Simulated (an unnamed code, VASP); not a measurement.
## Cross-check of CaZn2As2 between VASP and the unnamed code

Aim: how closely do two programs agree when they are given the same cell, functional and k mesh? The cell is taken from a series of runs on this material, whose earlier steps may have relaxed or scaled it; both programs get it as it stands.

Main program and level: unnamed code; plane waves, with VASP 6.6.1 beside it; single point at PBE.

### 1. The structure

It takes space group P-3m1 (No. 164, trigonal). The conventional cell has a = 4.162 Å, b = 4.162 Å, c = 7.010 Å, α = 90.00°, β = 90.00°, γ = 120.00°. Nearest to As lie 4 Zn at 2.53 to 2.61 Å and 3 Ca at 3.01 Å. Nearest to Zn lie 4 As at 2.53 to 2.61 Å. Nearest to Ca lie 6 As at 3.01 Å. Farther neighbours are not listed.

### 2. VASP: single point, PBE

A single point gives forces, pressure and levels at one fixed geometry, so differences don't come from the geometry; what else differs is listed under the comparison.

Lines of VASP's logs that name or quote its potential files are left out.

Contents of INCAR:

```
SYSTEM = CaZn2As2
PREC = Accurate
ENCUT = 400
EDIFF = 1E-06
NELM = 100
ISMEAR = -1
SIGMA = 0.02
LREAL = .FALSE.
ALGO = Normal
GGA = PE
NBANDS = 28
LORBIT = 11
LWAVE = .FALSE.
LCHARG = .FALSE.
KPAR = 2
ISIF = 2
```

Contents of POSCAR:

```
CaZn2As2
1.0
    4.1620000000      0.0000000000      0.0000000000
   -2.0810000000      3.6043977306      0.0000000000
    0.0000000000      0.0000000000      7.0100000000
As Zn Ca
2 2 1
Direct
    0.6666666667      0.3333333333      0.7417000000
    0.3333333333      0.6666666667      0.2583000000
    0.6666666667      0.3333333333      0.3697000000
    0.3333333333      0.6666666667      0.6303000000
    0.0000000000      0.0000000000      0.0000000000
```

Contents of KPOINTS:

```
Automatic mesh
0
Gamma
6 6 3
0 0 0
```

The projector-augmented-wave data sets are As, Zn and Ca_sv (PBE family, release 64).

Command:

```console
> mpirun -np 2 vasp_std
```

Numbers of over 12 decimals in the logs are rounded to 6 here.

Log:

```text
[banner, memory and clock lines left out]
running    2 mpi-ranks, on    1 nodes
 distrk:  each k-point on    1 cores,    2 groups
 distr:  one band on    1 cores,    1 groups

 POSCAR found type information on POSCAR AsZnCa
 POSCAR found :  3 types and       5 ions
 LDA part: xc-table for (Slater+PW92), standard interpolation
 POSCAR, INCAR and KPOINTS ok, starting setup
 FFT: planning ... GRIDC
 FFT: planning ... GRID_SOFT
 FFT: planning ... GRID
 WAVECAR not read
 entering main loop
       N       E                     dE             d eps       ncg     rms          rms(c)
DAV:   1     0.276337437080E+03    0.27634E+03   -0.17889E+04   952   0.147E+03
DAV:   2     0.240436699499E+01   -0.27393E+03   -0.26739E+03   968   0.350E+02
DAV:   3    -0.171251866604E+02   -0.19530E+02   -0.19132E+02  1184   0.100E+02
DAV:   4    -0.178638051337E+02   -0.73862E+00   -0.73600E+00  1584   0.147E+01
DAV:   5    -0.178723553300E+02   -0.85502E-02   -0.85463E-02  1236   0.149E+00    0.660E+00
DAV:   6    -0.167583088000E+02    0.11140E+01   -0.44909E+00  1224   0.396E+01    0.547E+00
DAV:   7    -0.167442246606E+02    0.14084E-01   -0.13782E+00  1064   0.800E+00    0.248E+00
DAV:   8    -0.167442857085E+02   -0.61048E-04   -0.40897E-02  1384   0.181E+00    0.793E-01
DAV:   9    -0.167449004513E+02   -0.61474E-03   -0.87442E-03  1244   0.135E+00    0.106E-01
DAV:  10    -0.167449933367E+02   -0.92885E-04   -0.12854E-03  1308   0.377E-01    0.615E-02
DAV:  11    -0.167451440842E+02   -0.15075E-03   -0.35713E-04  1124   0.101E-01    0.161E-02
DAV:  12    -0.167451547596E+02   -0.10675E-04   -0.29853E-05  1336   0.499E-02    0.932E-03
DAV:  13    -0.167451553752E+02   -0.61559E-06   -0.10860E-05  1072   0.233E-02    0.260E-03
DAV:  14    -0.167451559031E+02   -0.52796E-06   -0.18527E-06   920   0.864E-03
   1 F= -.16745156E+02 E0= -.16745156E+02  d E =-.281372E-06
```

From OUTCAR (step 2):

```text
ion  position               nearest neighbor table
   1  0.667  0.333  0.742-   4 2.53   4 2.53   4 2.53   3 2.61   5 3.01   5 3.01   5 3.01
   2  0.333  0.667  0.258-   3 2.53   3 2.53   3 2.53   4 2.61   5 3.01   5 3.01   5 3.01
   3  0.667  0.333  0.370-   2 2.53   2 2.53   2 2.53   1 2.61   4 3.02   4 3.02   4 3.02
   4  0.333  0.667  0.630-   1 2.53   1 2.53   1 2.53   2 2.61   3 3.02   3 3.02   3 3.02
   5  0.000  0.000  0.000-   1 3.01   2 3.01   1 3.01   2 3.01   1 3.01   2 3.01

  LATTYP: Found a hexagonal cell.
 ALAT       =     4.1620000000
 C/A-ratio  =     1.6842864008

 Subroutine GETGRP returns: Found 12 space group operations
 (whereof 12 operations were pure point group operations)

The static configuration has the point symmetry D_3d.

 Found     17 irreducible k-points:

   k-points           NKPTS =     17   k-points in BZ     NKDIM =     17   number of bands    NBANDS=     28

   dimension x,y,z NGX =    28 NGY =   28 NGZ =   48
   dimension x,y,z NGXF=    56 NGYF=   56 NGZF=   96

   ENCUT  =  400.0 eV  29.40 Ry    5.42 a.u.   6.79  6.79 11.43*2*pi/ulx,y,z

   NELECT =      44.0000    total number of electrons

 k-points in reciprocal lattice and weights: Automatic mesh
   0.00000000  0.00000000  0.00000000       0.009
   0.16666667  0.00000000  0.00000000       0.056
   0.33333333  0.00000000  0.00000000       0.056
   0.50000000 -0.00000000  0.00000000       0.028
   0.16666667  0.16666667  0.00000000       0.056
   0.33333333  0.16666667  0.00000000       0.111
   0.33333333  0.33333333  0.00000000       0.019
   0.00000000  0.00000000  0.33333333       0.019
   0.16666667  0.00000000  0.33333333       0.056
[...]
-0.16666667  0.50000000  0.33333333       0.111
   0.33333333  0.33333333  0.33333333       0.037

 average (electrostatic) potential at core
       1 -50.5178       2 -50.5178       3 -36.0981       4 -36.0981       5 -46.3164

 E-fermi :   3.9170

 k-point     1 :       0.0000    0.0000    0.0000
  band No.  band energies     occupation
    ...
     18       2.3115      2.00000
     19       2.3115      2.00000
     20       3.5992      2.00000
     21       3.6961      1.99997
     22       3.6961      1.99997
     23       4.1255      0.00006
     24       4.6348      0.00000
     25       5.7744      0.00000
     26       6.2724      0.00000
     27       6.2724      0.00000
    ...

 k-point     2 :       0.1667    0.0000    0.0000
  band No.  band energies     occupation
    ...
     18       0.7341      2.00000
     19       1.8219      2.00000
     20       2.0147      2.00000
     21       3.1258      2.00000
     22       3.1515      2.00000
     23       5.1904      0.00000
     24       5.4108      0.00000
     25       6.3126      0.00000
     26       6.7749      0.00000
     27       6.8705      0.00000
    ...

 k-point     3 :       0.3333    0.0000    0.0000
  band No.  band energies     occupation
    ...
     18      -0.8207      2.00000
     19       0.2532      2.00000
     20       1.4783      2.00000
     21       2.1416      2.00000
     22       2.4694      2.00000
     23       4.6656      0.00000
     24       6.0034      0.00000
     25       6.7460      0.00000
     26       7.2858      0.00000
     27       7.3266      0.00000
    ...

  Total        0.7879265      0.7879265      0.5726965      0.0000000     -0.0000000      0.0000000
  in kB       12.0044838     12.0044838      8.7253393      0.0000000     -0.0000000      0.0000000
  external PRESSURE =      10.9114356 kB  Pullay stress =       0.0000000 kB

  energy-cutoff  :      400.00
  volume of cell :      105.16
      direct lattice vectors                 reciprocal lattice vectors
     4.162000000  0.000000000  0.000000000     0.240269101  0.138719430  0.000000000
    -2.081000000  3.604397731  0.000000000     0.000000000  0.277438861  0.000000000
     0.000000000  0.000000000  7.010000000     0.000000000  0.000000000  0.142653352

 POSITION                                       TOTAL-FORCE (eV/Angst)
 -----------------------------------------------------------------------------------
      2.08100      1.20147      5.19932        -0.000000      0.000000      0.087731
     -0.00000      2.40293      1.81068        -0.000000     -0.000000     -0.087731
      2.08100      1.20147      2.59160        -0.000000     -0.000000     -0.020837
     -0.00000      2.40293      4.41840         0.000000      0.000000      0.020837
      0.00000      0.00000      0.00000        -0.000000      0.000000     -0.000000
 -----------------------------------------------------------------------------------
    total drift:                               -0.000000      0.000000      0.000000

  FREE ENERGIE OF THE ION-ELECTRON SYSTEM (eV)
  ---------------------------------------------------
  free  energy   TOTEN  =       -16.7451559031 eV

  energy  without entropy=      -16.7451556218  energy(sigma->0) =      -16.74515576

 total charge
# of ion       s       p       d       tot
------------------------------------------
    1        1.201   1.619   0.021   2.841
    2        1.201   1.619   0.021   2.841
    3        0.540   0.442   9.761  10.743
    4        0.540   0.442   9.761  10.743
    5        2.033   5.846   0.265   8.144
--------------------------------------------------
tot          5.516   9.968  19.828  35.313

[... 3 further parts left out ...]
```

The run ends at a pressure of 1.09 GPa, with forces up to 0.088 eV/Å.

### 3. The unnamed code: single point, PBE

The unnamed code runs on its default PAW (the set named soft_2) files.

The same cell, functional, mesh and smearing now go to the unnamed code, which takes its cutoff from its data sets.

Contents of input.yaml:

```yaml
crystal:
  lattice:
    - [4.162, 0.0, 0.0]
    - [-2.081, 3.6043977306, 0.0]
    - [0.0, 0.0, 7.01]
  atoms:
    - { symbol: As, position: [0.6666666667, 0.3333333333, 0.7417] }
    - { symbol: As, position: [0.3333333333, 0.6666666667, 0.2583] }
    - { symbol: Zn, position: [0.6666666667, 0.3333333333, 0.3697] }
    - { symbol: Zn, position: [0.3333333333, 0.6666666667, 0.6303] }
    - { symbol: Ca, position: [0.0, 0.0, 0.0] }
kpoints:
  mp_grid: { grid: [6, 6, 3] }
scf:
  occupations: { method: fermi_dirac, width: 0.02 }
hamiltonian:
  xc: pbe
output:
  forces: true
  stress: true
  efg: { quadrupole_moments_barn: { As: 0.311, Zn: 0.122, Ca: -0.0408 } }
```

Command:

```console
> dft run input.yaml --threads 2 --pin off --max-ram 4096MiB --backend cpu --events-out ev --progress --plain --runs-dir out
```

Log:

```text
Engine: dft, aarch64-unknown-linux-gnu
Pseudopotentials: kind: paw
Pseudopotential: As, paw, valence charge 15, recommended cutoff 420 eV (normal), As.paw
Pseudopotential: Zn, paw, valence charge 12, recommended cutoff 420 eV (normal), Zn.paw
Pseudopotential: Ca, paw, valence charge 10, recommended cutoff 420 eV (normal), Ca.paw
Functional definition: PBE
  parameter kappa = 0.804
  parameter beta = 0.066725
  exchange = pbe_x(kappa = kappa, mu = beta*pi^2/3)
  correlation = pbe_c(beta = beta)
Crystal: 5 atoms, lattice volume = 105.161 Å³
Basis set: ecut = 420 eV, 2045 PW (Γ), exchange–correlation on 60×60×96 points (8 copies of the dense FFT grid, shifted against one another)
Bands: 37, of which v1, the nominal top of the filled ones, is band 32 counted from 1 (31 counted from 0)
Symmetry: 12 space group operations
Space group: P-3m1 (ITA 164), of the structure as read, at distance tolerance 4.7e-5 Å
k-points: 17 of 108
Non-local potential: As, projectors of the file, l = 0: 2, l = 1: 2, l = 2: 3, l = 3: 1
Non-local potential: Zn, projectors of the file, l = 0: 2, l = 1: 2, l = 2: 3, l = 3: 1
Non-local potential: Ca, projectors of the file, l = 0: 3, l = 1: 2, l = 2: 2
PAW form: soft (Blöchl's): semilocal exchange-correlation on the pseudo side does not see the compensation charge
PAW one-centre angular grid: As, 590 points (default); XC on 64 Gauss nodes
PAW one-centre angular grid: Zn, 590 points (default); XC on 64 Gauss nodes
PAW one-centre angular grid: Ca, 110 points (default); XC on 64 Gauss nodes
Initial density: superposition of atomic densities (neutral atoms: chi_scale 0, normalization atom), corrected by the library's trained network
Initial wavefunctions: pseudopotential atomic-orbital guess
Functional: x = pbe(κ = 0.804, μ = 0.219515), c = pbe(β = 0.066725)
SCF iter   1: F=—  HF=-18170.472160 eV  |F-HF|=—  |Δ(HF+E_count)|=         —  Δρ=1.51e-3  dr2=3.37e-3  ethr=1.77e-3  ⟨swp⟩=8.8  Hψ=2702  notcnv=0
preconditioner: auto → Resta (q_TF=auto, 2.512 Å⁻¹)  ε∞=5.4  [insulator: Δε(μ)=0.422 eV  Ē_g=11.236 eV  σ=0.020 eV  W_gap=1.00  n_scr=34 (ndim 8)  ℏωp=23.5 eV  f_vac=0.025  D(μ)=0.00/eV (n_scr^D=0)  ε∞_Penn≈5.4]
SCF iter   2: F=—  HF=-18170.472840 eV  |F-HF|=—  |Δ(HF+E_count)|=   6.80e-4  Δρ=9.17e-4  dr2=1.16e-3  ethr=5.27e-6  ⟨swp⟩=2.0  Hψ=1134  notcnv=0  defer=11
SCF iter   3: F=—  HF=-18170.473169 eV  |F-HF|=—  |Δ(HF+E_count)|=   3.29e-4  Δρ=7.89e-4  dr2=4.53e-4  ethr=1.82e-6  ⟨swp⟩=2.0  Hψ=971  notcnv=0  defer=11
SCF iter   4: F=—  HF=-18170.473008 eV  |F-HF|=—  |Δ(HF+E_count)|=   1.61e-4  Δρ=1.71e-4  dr2=4.47e-5  ethr=7.08e-7  ⟨swp⟩=2.0  Hψ=887  notcnv=0  defer=11
SCF iter   5: F=—  HF=-18170.472998 eV  |F-HF|=—  |Δ(HF+E_count)|=   1.01e-5  Δρ=7.71e-5  dr2=9.02e-6  ethr=6.98e-8  ⟨swp⟩=2.0  Hψ=885  notcnv=0  defer=11
SCF iter   6: F=—  HF=-18170.473004 eV  |F-HF|=—  |Δ(HF+E_count)|=   6.18e-6  Δρ=1.75e-5  dr2=3.69e-7  ethr=1.41e-8  ⟨swp⟩=2.1  Hψ=968  notcnv=0  defer=11
SCF iter   7: F=—  HF=-18170.473005 eV  |F-HF|=—  |Δ(HF+E_count)|=   2.19e-7  Δρ=9.29e-6  dr2=1.22e-7  ethr=1.56e-10  ⟨swp⟩=4.7  Hψ=2394  notcnv=0
SCF iter   8: F=-18170.473005 eV  HF=-18170.473005 eV  |F-HF|=2.02e-8  |Δ(HF+E_count)|=   9.58e-8  Δρ=2.80e-6  dr2=1.46e-8  ethr=1.56e-10  ⟨swp⟩=4.0  Hψ=2299  notcnv=0
SCF 1 converged in 8 iterations: F = -18170.473005 eV  dr2 = 1.46e-8
  greatest PAW one-centre occupation: 0.999 electrons in one spin orbital (limit 2), on the As atom at site 1 (counted from 0), in its partial waves of l = 2
SCF converged after 8 iterations
Free energy (F): -18170.473005 eV
Harris-Foulkes:  -18170.473005 eV  (|F-HF|=2.02e-8)
Internal energy: -18170.473005 eV  (E = F + TS)
E sigma→0 (E₀):  -18170.473005 eV
Entropy (-TS):   -0.000000 eV (-0.000 meV/atom)
Fermi energy:    9.560289 eV
--- Per-component energies (eV) ---
  E_band       = -545.551374
  E_kinetic    = 748.633419
  E_local      = -7972.370357  (includes V_loc(G=0)·N_el)
  E_nonlocal   = -51.204638
  E_hartree    = 3779.223983
  E_xc         = -571.692854
  E_vxc        = -435.927040  (∫ρ·V_xc dr)
  E_paw        = -8183.779754  (= ΣΔE_a)
  E_vpaw       = -393.130554  (= ΣTr[D̂ρ^β])
  E_aug_tail   = -0.000686  (compensation charges beyond the density's cutoff)
  E_ewald      = -5919.282118
  E_smearing   = -0.000000  (= −TS)
  E_closure    = 0.000000  (closes the sum)
  Σ components = -18170.473005   (vs F -18170.473005, Δ=0.00e0)
--- Forces (eV/Å), atoms counted from 1 ---
  atom   1  As     0.00000000     0.00000000     0.07754847
  atom   2  As     0.00000000    -0.00000000    -0.07754847
  atom   3  Zn     0.00000000     0.00000000    -0.02247228
  atom   4  Zn     0.00000000    -0.00000000     0.02247228
  atom   5  Ca     0.00000000    -0.00000000     0.00000000
  max |Σ_I F_I| component: 1.04e-17 eV/Å
--- Stress (GPa, compression-positive) ---
        1.101386       0.000000       0.000000
        0.000000       1.101386      -0.000000
        0.000000      -0.000000       0.808201
  P = ⅓ Tr σ = 1.0037 GPa (10.037 kbar)
--- PAW observables at the nuclei: V_zz in 10²¹ V/m², potentials from the cell's mean, atoms counted from 1 ---
  atom   1  As V_zz =    -0.714219   η = 0.0000   by run symmetry: allowed   C_q = -5.3709 MHz
            electrostatic potential = -4515.759191 V   contact ρ = none
  atom   2  As V_zz =    -0.714219   η = 0.0000   by run symmetry: allowed   C_q = -5.3709 MHz
            electrostatic potential = -4515.759191 V   contact ρ = none
  atom   3  Zn V_zz =    +0.890920   η = 0.0000   by run symmetry: allowed   C_q = +2.6282 MHz
            electrostatic potential = -3943.299288 V   contact ρ = none
  atom   4  Zn V_zz =    +0.890920   η = 0.0000   by run symmetry: allowed   C_q = +2.6282 MHz
            electrostatic potential = -3943.299288 V   contact ρ = none
  atom   5  Ca V_zz =    +0.031145   η = 0.0000   by run symmetry: allowed   C_q = -0.0307 MHz
            electrostatic potential = -2215.613472 V   contact ρ = none
```

Wall time 7 s (2 threads of Arm Neoverse N1, shared host); peak memory 0.45 GiB.

Reading the cycles: dr2 is the Hartree energy of the density residual (eV), the measure of convergence; HF is the Harris–Foulkes estimate of the energy, which meets the free energy F at convergence.

The run ends at a pressure of 1.00 GPa, with forces up to 0.078 eV/Å.

### 4. Comparison

Known differences besides the PAW data sets themselves: the data sets hold 64 valence electrons in the unnamed code (default PAW (the set named soft_2) files) and 44 in VASP; the cutoff is 420 eV in the unnamed code and 400 eV in VASP; VASP leaves aspherical gradient terms in its spheres out (LASPH is not set), the unnamed code keeps them. Total energies have different zeros and are not compared.

Both answers:

| quantity | unnamed code | VASP | difference |
| --- | --- | --- | --- |
| pressure (GPa) | 1.00 | 1.09 | -0.09 |
| gap on the k mesh (eV) | 0.437 | 0.429 | +0.007 |

Forces (eV/Å; atoms numbered as in POSCAR):

| atom | unnamed code x, y, z | VASP x, y, z |
| --- | --- | --- |
| As1 | 0.000, 0.000, 0.078 | 0.000, 0.000, 0.088 |
| As2 | 0.000, 0.000, -0.078 | 0.000, 0.000, -0.088 |
| Zn3 | 0.000, 0.000, -0.022 | 0.000, 0.000, -0.021 |
| Zn4 | 0.000, 0.000, 0.022 | 0.000, 0.000, 0.021 |
| Ca5 | 0.000, 0.000, 0.000 | 0.000, 0.000, 0.000 |

The forces differ by 3.8 meV/Å r.m.s., which is 11.4 % of the r.m.s. force of 0.03 eV/Å (both taken over all components).

### 5. Summary of results

```yaml
r_m_s_force_difference_single_point_pbe: 3.8 meV/Å
```

In words: The r.m.s. force difference is 3.8 meV/Å (single point, PBE), within the 12 meV/Å picked in this series as the mark of a large difference. How closely two codes agree says nothing of how well the functional describes the real material.

[Lines on the potential files, build, host, timing and source positions are cut from VASP's logs without a mark.]

[Logs are printed without paths, hosts, clocks, repeated set-up lines and the standing remarks that a program may print on its own settings, such as how far it seeks lower states.]

[Hosts, paths, dates, database ids (printed as entryN), source tags and the programs' standing remarks are cut or masked in the printed files.]
